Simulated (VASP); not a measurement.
# YSe (I4mm) in VASP: further runs, part 2 of 2

VASP 6.6.1. The steps go on from the part before.

**3. Single point, PBEsol (shortest bond scaled by 0.64)**

INCAR

```
  PREC = Accurate
  ENCUT = 520
  EDIFF = 1E-6
  ISMEAR = -1
  SIGMA = 0.03
  LREAL = False
  LASPH = True
  NELM = 100
  ALGO = Normal
  ISIF = 2
  LWAVE = False
  LCHARG = True
  GGA = PS
  LELF = True
  LVHAR = True
  NBANDS = 16
```

KPOINTS

```
Automatic mesh
0
Gamma
  7 7 7
```

POSCAR

```
YSe
1.0
    0.0000000000      2.8515000000      2.8515000000
    2.8515000000      0.0000000000      2.8515000000
    2.8515000000      2.8515000000      0.0000000000
Y Se
1 1
Direct
    0.4100000000      0.4100000000      0.5900000000
    0.0900000000      0.0900000000     -0.0900000000
```

Potentials or basis: VASP PAW PBE potentials, release 64 (Y_sv, Se).

On the command line:

```console
cat potpaw_PBE.64/Y_sv/POTCAR potpaw_PBE.64/Se/POTCAR > POTCAR
mpirun -np 1 vasp_std > vasp.out
```

OUTCAR:

```text
PREC = Accurate
   ENCUT = 520
   EDIFF = 1E-6
   ISMEAR = -1
   LREAL = False
   LASPH = True
   NELM = 100
   ISIF = 2
   GGA = PS

 ion  position               nearest neighbor table
   1  0.410  0.410  0.590-   2 1.82   2 3.03   2 3.03   2 3.03   2 3.03
   2  0.090  0.090  0.910-   1 1.82   1 3.03   1 3.03   1 3.03   1 3.03

  LATTYP: Found a face centered cubic cell.
 ALAT       =     5.7030000000

  Lattice vectors:

 A1 = (   0.0000000000,   2.8515000000,   2.8515000000)
 A2 = (   2.8515000000,   0.0000000000,   2.8515000000)
 A3 = (   2.8515000000,   2.8515000000,   0.0000000000)

Analysis of symmetry for initial positions (statically):
=====================================================================
 Subroutine PRICEL returns:
 Original cell was already a primitive cell.

 Routine SETGRP: Setting up the symmetry group for a
 face centered cubic supercell.

 Subroutine GETGRP returns: Found  8 space group operations
 (whereof  8 operations were pure point group operations)
 out of a pool of 48 trial point group operations.

The static configuration has the point symmetry C_4v.

Analysis of symmetry for dynamics (positions and initial velocities):
=====================================================================
 Subroutine PRICEL returns:
 Original cell was already a primitive cell.

 Routine SETGRP: Setting up the symmetry group for a
 face centered cubic supercell.

 Subroutine GETGRP returns: Found  8 space group operations
 (whereof  8 operations were pure point group operations)
 out of a pool of 48 trial point group operations.

The dynamic configuration has the point symmetry C_4v.

 Subroutine INISYM returns: Found  8 space group operations
 (whereof  8 operations are pure point group operations),
[... 110 lines left out ...]
   EFERMI =   0.00;   METHOD = LEGACY
   ISMEAR =    -1;   SIGMA  =   0.03  broadening in eV -4-tet -1-fermi 0-gaus
   EFERMI_NEDOS =   21; number of points for ismear=-14 and -15
   IALGO  =     38    algorithm
   IMIX   =      4    mixing-type and parameters
     AMIX     =   0.40;   BMIX     =  1.00
     AMIX_MAG =   1.60;   BMIX_MAG =  1.00
  volume/ion in A,a.u.               =      23.19       156.46
  Fermi-wavevector in a.u.,A,eV,Ry     =   1.171677  2.214148 18.678433  1.372826
  Thomas-Fermi vector in A             =   2.308117
   LORBIT       =      0    0 simple, 1 ext, 2 COOP (PROOUT), +10 PAW based schemes
   GGA     = PS    functional components
   LHFCALC =     F    Hartree Fock is set to
   AEXX    =    0.0000 exact exchange contribution
   IVDW    =     0    specifies the selected vdW correction
   LEPSILON=     F    determine dielectric tensor
   LRPA    =     F    only Hartree local field effects (RPA)
 non-spin polarized calculation
  energy-cutoff  :      520.00
  volume of cell :       46.37
 maximum number of plane-waves:      1267
 NGX is ok and might be reduce to    30
   NGX = 15   NGY = 15   NGZ = 15

 number of electron      16.9999999 magnetization

 Free energy of the ion-electron system (eV)
  ---------------------------------------------------
  ext. energy  EPLUGINS =         0.00000000
  ---------------------------------------------------
  free energy    TOTEN  =        -5.04173022 eV

  energy without entropy =       -5.03405414  energy(sigma->0) =       -5.03789218

 E-fermi :   5.4481     XC(G=0): -10.1904

 val. band max:        5.4253632192   @ k =  -0.4286   0.4286   0.1429
 cond. band min:       5.4546128003   @ k =   0.0000   0.2857   0.2857
 fundamental gap:      0.0292495811
 Fermi energy:         5.4481141872

 k-point     1 :       0.0000    0.0000    0.0000
  band No.  band energies     occupation
      1     -37.6696      2.00000
      2     -19.5180      2.00000
      3     -17.3107      2.00000
      4     -17.3107      2.00000
      5      -8.6136      2.00000
      6       0.3608      2.00000
[... 433 lines left out ...]
      3     -17.4638      2.00000
      4     -17.4361      2.00000
      5      -7.5527      2.00000
      6      -0.4563      2.00000
[... 8 lines left out ...]
     15      12.6172      0.00000
     16      14.0597      0.00000

 [... further k-points ...]

------------------------ aborting loop because EDIFF is reached ----------------------------------------

  FORCE on cell =-STRESS in cart. coord.  units (eV):
  Direction    XX          YY          ZZ          XY          YZ          ZX
  --------------------------------------------------------------------------------------
  -------------------------------------------------------------------------------------
  Total       -1.2984112     -1.2984112     59.1093475      0.0000000     -0.0000000      0.0000000
  in kB      -44.8613884    -44.8613884   2042.2863022      0.0000000     -0.0000000      0.0000000
  external PRESSURE =     650.8545085 kB  Pullay stress =       0.0000000 kB

 VOLUME and BASIS-vectors are now :
 -----------------------------------------------------------------------------
  energy-cutoff  :      520.00
  volume of cell :       46.37
      direct lattice vectors                 reciprocal lattice vectors
     0.000000000  2.851500000  2.851500000    -0.175346309  0.175346309  0.175346309
     2.851500000  0.000000000  2.851500000     0.175346309 -0.175346309  0.175346309
     2.851500000  2.851500000  0.000000000     0.175346309  0.175346309 -0.175346309

 POSITION                                       TOTAL-FORCE (eV/Angst)
 -----------------------------------------------------------------------------------
      2.85150      2.85150      2.33823         0.000000      0.000000     33.052323
      2.85150      2.85150      0.51327         0.000000      0.000000    -33.052323
 -----------------------------------------------------------------------------------
    total drift:                               -0.000002     -0.000002     -0.000304

  FREE ENERGIE OF THE ION-ELECTRON SYSTEM (eV)
  ---------------------------------------------------
  free  energy   TOTEN  =        -5.0417302153 eV

  energy  without entropy=       -5.0340541436  energy(sigma->0) =       -5.03789218
```

stdout:

```text
POSCAR found type information on POSCAR Y Se
 POSCAR found :  2 types and       2 ions
 scaLAPACK will be used
 -----------------------------------------------------------------------------
|                                                                             |
|                                                                             |
|     You enforced a specific xc type in the INCAR file but a different       |
|     I HOPE YOU KNOW WHAT YOU ARE DOING!                                     |
|                                                                             |
 -----------------------------------------------------------------------------

 LDA part: xc-table for (Slater+PW92), standard interpolation
 POSCAR, INCAR and KPOINTS ok, starting setup
 FFT: planning ... GRIDC
 FFT: planning ... GRID_SOFT
 FFT: planning ... GRID
 WAVECAR not read
 entering main loop
```

Run time: 55 s. Hardware: 1 thread of AMD EPYC, shared host; peak memory 0.17 GiB.

What came out:

| Quantity | Value |
| --- | --- |
| Free energy | -5.0417 eV |
| Pressure | 65.1 GPa |
| Largest force | 33.052 eV/Å |
| Band gap on the k mesh | zero (an odd number of electrons rules out a gap without spin polarisation) |

Forces in eV/Å, atoms in the order of the input:
```
Y     0.000   0.000  33.052
Se    0.000   0.000 -33.052
```

Caveat: the cell differs from its parent crystal (shortest bond scaled by 0.64); atoms lie so close that the PAW spheres overlap strongly, which falsifies energies and pressures; the cell stands under pressure; the PAW data sets were made with another functional, which shifts forces and pressure a little.
